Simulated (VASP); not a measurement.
# YAu (Pm-3m) in VASP: single point with r2SCAN

Aim: the single point of YAu with r2SCAN.

Everything below comes from runs of VASP 6.6.1. Logs are shortened: lines on timing, memory, paths and dates and some standing lists are left out, and cuts for length are marked.

### 1 The cell of the first run

It takes space group Pm-3m (No. 221, cubic). The conventional cell has a = 3.381 Å, b = 3.381 Å, c = 3.381 Å, α = 90.00°, β = 90.00°, γ = 90.00°. Around Y (site symmetry m-3m) lie 8 Au at 2.93 Å. Around Au (site symmetry m-3m) lie 8 Y at 2.93 Å.

### 2 Single point, r2SCAN (strain -0.050 along x and y, -0.050 along z, atoms carried along)

POSCAR

```
YAu
1.0
    3.3810500000      0.0000000000      0.0000000000
    0.0000000000      3.3810500000      0.0000000000
    0.0000000000      0.0000000000      3.3810500000
Y Au
1 1
Direct
    0.5000000000      0.5000000000      0.5000000000
    0.0000000000      0.0000000000      0.0000000000
```

INCAR.step1

```
PREC = Accurate
ENCUT = 520
ISMEAR = 0
SIGMA = 0.15
LREAL = False
LASPH = True
NELM = 100
NBANDS = 18
GGA = PE
ALGO = Normal
EDIFF = 1E-4
LWAVE = True
LCHARG = False
```

INCAR.step2

```
PREC = Accurate
ENCUT = 520
EDIFF = 1E-6
ISMEAR = 0
SIGMA = 0.15
LREAL = False
LASPH = True
NELM = 100
ALGO = Normal
ISIF = 2
LWAVE = False
LCHARG = False
METAGGA = R2SCAN
LMIXTAU = True
NBANDS = 18
ISTART = 1
```

KPOINTS

```
Automatic mesh
0
Gamma
  14 14 14
```

Potentials or basis: VASP PAW PBE potentials, release 64 (Y_sv, Au).

On the command line:

```console
$ cat potpaw_PBE.64/Y_sv/POTCAR potpaw_PBE.64/Au/POTCAR > POTCAR
$ cp INCAR.step1 INCAR
$ mpirun -np 1 vasp_std > vasp.out
$ cp INCAR.step2 INCAR
$ mpirun -np 1 vasp_std > vasp.out
```

OUTCAR:

```text
PREC = Accurate
   ENCUT = 520
   EDIFF = 1E-6
   ISMEAR = 0
   LREAL = False
   LASPH = True
   NELM = 100
   ISIF = 2
   METAGGA = R2SCAN
   ISTART = 1

 ion  position               nearest neighbor table
   1  0.500  0.500  0.500-   2 2.93   2 2.93   2 2.93   2 2.93   2 2.93   2 2.93   2 2.93   2 2.93

   2  0.000  0.000  0.000-   1 2.93   1 2.93   1 2.93   1 2.93   1 2.93   1 2.93   1 2.93   1 2.93

  LATTYP: Found a simple cubic cell.
 ALAT       =     3.3810500000

  Lattice vectors:

 A1 = (   3.3810500000,   0.0000000000,   0.0000000000)
 A2 = (   0.0000000000,   3.3810500000,   0.0000000000)
 A3 = (   0.0000000000,   0.0000000000,   3.3810500000)

Analysis of symmetry for initial positions (statically):
=====================================================================
 Subroutine PRICEL returns:
 Original cell was already a primitive cell.

 Routine SETGRP: Setting up the symmetry group for a
 simple cubic supercell.

 Subroutine GETGRP returns: Found 48 space group operations
 (whereof 48 operations were pure point group operations)
 out of a pool of 48 trial point group operations.

The static configuration has the point symmetry O_h .

Analysis of symmetry for dynamics (positions and initial velocities):
=====================================================================
 Subroutine PRICEL returns:
 Original cell was already a primitive cell.

 Routine SETGRP: Setting up the symmetry group for a
 simple cubic supercell.

 Subroutine GETGRP returns: Found 48 space group operations
 (whereof 48 operations were pure point group operations)
 out of a pool of 48 trial point group operations.

The dynamic configuration has the point symmetry O_h .

 Subroutine INISYM returns: Found 48 space group operations
 (whereof 48 operations are pure point group operations),
 and found     1 'primitive' translations

----------------------------------------------------------------------------------------

                                     Primitive cell

  volume of cell :      38.6505

  direct lattice vectors                    reciprocal lattice vectors
     3.381050000  0.000000000  0.000000000     0.295766108  0.000000000  0.000000000
     0.000000000  3.381050000  0.000000000     0.000000000  0.295766108  0.000000000
     0.000000000  0.000000000  3.381050000     0.000000000  0.000000000  0.295766108

[... 75 lines left out ...]
   ISTART =      1    job   : 0-new  1-cont  2-samecut
   ICHARG =      0    charge: 1-file 2-atom 10-const
   ISPIN  =      1    spin polarized calculation?
   LNONCOLLINEAR =      F non collinear calculations
   LSORBIT =      F    spin-orbit coupling
   LASPH  =      T    aspherical Exc in radial PAW
   ENCUT  =  520.0 eV  38.22 Ry    6.18 a.u.   6.29  6.29  6.29*2*pi/ulx,y,z
   NELM   =    100;   NELMIN=  2; NELMDL=  0     # of ELM steps
   EDIFF  = 0.1E-05   stopping-criterion for ELM
   LREAL  =      F    real-space projection
   EDIFFG = 0.1E-04   stopping-criterion for IOM
   NSW    =      0    number of steps for IOM
   IBRION =     -1    ionic relax: 0-MD 1-quasi-New 2-CG
   NFREE  =      0    steps in history (QN), initial steepest desc. (CG)
   ISIF   =      2    stress and relaxation
   ISYM   =      2    0-nonsym 1-usesym 2-fastsym
   POTIM  = 0.5000    time-step for ionic-motion
   TEBEG  =    0.0;   TEEND  =   0.0 temperature during run
   PSTRESS=    0.0 pullay stress
   NELECT =      22.0000    total number of electrons
   NUPDOWN=      -1.0000    fix difference up-down
   EMIN   =  10.00;   EMAX   =-10.00  energy-range for DOS
   EFERMI =   0.00;   METHOD = LEGACY
   ISMEAR =     0;   SIGMA  =   0.15  broadening in eV -4-tet -1-fermi 0-gaus
   EFERMI_NEDOS =   21; number of points for ismear=-14 and -15
   IALGO  =     38    algorithm
   IMIX   =      4    mixing-type and parameters
     AMIX     =   0.40;   BMIX     =  1.00
     AMIX_MAG =   1.60;   BMIX_MAG =  1.00
  volume/ion in A,a.u.               =      19.33       130.41
  Fermi-wavevector in a.u.,A,eV,Ry     =   1.356743  2.563872 25.044931  1.840751
  Thomas-Fermi vector in A             =   2.483720
   LORBIT       =      0    0 simple, 1 ext, 2 COOP (PROOUT), +10 PAW based schemes
   METAGGA = R2SCAN    functional components
   LHFCALC =     F    Hartree Fock is set to
   AEXX    =    0.0000 exact exchange contribution
   IVDW    =     0    specifies the selected vdW correction
   LEPSILON=     F    determine dielectric tensor
   LRPA    =     F    only Hartree local field effects (RPA)
 non-spin polarized calculation
 Gauss-broadening in eV      SIGMA  =   0.15
  energy-cutoff  :      520.00
  volume of cell :       38.65
 maximum number of plane-waves:      1064
 NGX is ok and might be reduce to    28
   NGX = 13   NGY = 13   NGZ = 13

 number of electron      22.0000002 magnetization

 Free energy of the ion-electron system (eV)
  ---------------------------------------------------
  ext. energy  EPLUGINS =         0.00000000
  ---------------------------------------------------
  free energy    TOTEN  =       -72.27463244 eV

  energy without entropy =      -72.26003084  energy(sigma->0) =      -72.26733164

 E-fermi :   8.0528     XC(G=0): -12.7351

 val. band max:        8.0308733839   @ k =   0.2857   0.1429   0.0000
 cond. band min:       8.0576317559   @ k =   0.2857   0.0714   0.0000
 fundamental gap:      0.0267583720
 Fermi energy:         8.0528166812

 k-point     1 :       0.0000    0.0000    0.0000
  band No.  band energies     occupation
      1     -36.2870      2.00000
      2     -15.4589      2.00000
      3     -15.4589      2.00000
      4     -15.4589      2.00000
      5      -0.8052      2.00000
      6       0.9445      2.00000
[... 481 lines left out ...]
      5       1.0710      2.00000
      6       1.7236      2.00000
[... 10 lines left out ...]
     17      17.4846      0.00000
     18      20.1109      0.00000

 [... further k-points ...]
[... 5 lines left out ...]
  --------------------------------------------------------------------------------------
  -------------------------------------------------------------------------------------
  Total        5.9160995      5.9160995      5.9160995      0.0000000     -0.0000000      0.0000000
  in kB      245.2399815    245.2399815    245.2399815      0.0000000     -0.0000000      0.0000000
  external PRESSURE =     245.2399815 kB  Pullay stress =       0.0000000 kB

 VOLUME and BASIS-vectors are now :
 -----------------------------------------------------------------------------
  energy-cutoff  :      520.00
  volume of cell :       38.65
      direct lattice vectors                 reciprocal lattice vectors
     3.381050000  0.000000000  0.000000000     0.295766108  0.000000000  0.000000000
     0.000000000  3.381050000  0.000000000     0.000000000  0.295766108  0.000000000
     0.000000000  0.000000000  3.381050000     0.000000000  0.000000000  0.295766108

 POSITION                                       TOTAL-FORCE (eV/Angst)
 -----------------------------------------------------------------------------------
      1.69053      1.69053      1.69053         0.000000      0.000000      0.000000
      0.00000      0.00000      0.00000         0.000000      0.000000      0.000000
 -----------------------------------------------------------------------------------
    total drift:                                0.000000      0.000000      0.000000

  FREE ENERGIE OF THE ION-ELECTRON SYSTEM (eV)
  ---------------------------------------------------
  free  energy   TOTEN  =       -72.2746324415 eV

  energy  without entropy=      -72.2600308394  energy(sigma->0) =      -72.26733164
```

Wall time 4.8 min (1 thread of AMD EPYC 7R13 (Zen 3), shared host); peak memory 0.23 GiB.

Results:

```yaml
Free_energy: -72.2746 eV
Pressure: 24.5 GPa
Band_gap_on_the_k_mesh: none (metal or under the smearing width)
```

Caveat: so large a pressure means that the cell lies far from this level's equilibrium, or that cutoff or potentials fall short; the potentials were made for another functional, which shifts forces and pressure. Spin-orbit coupling is left out, which matters for the levels of Au.
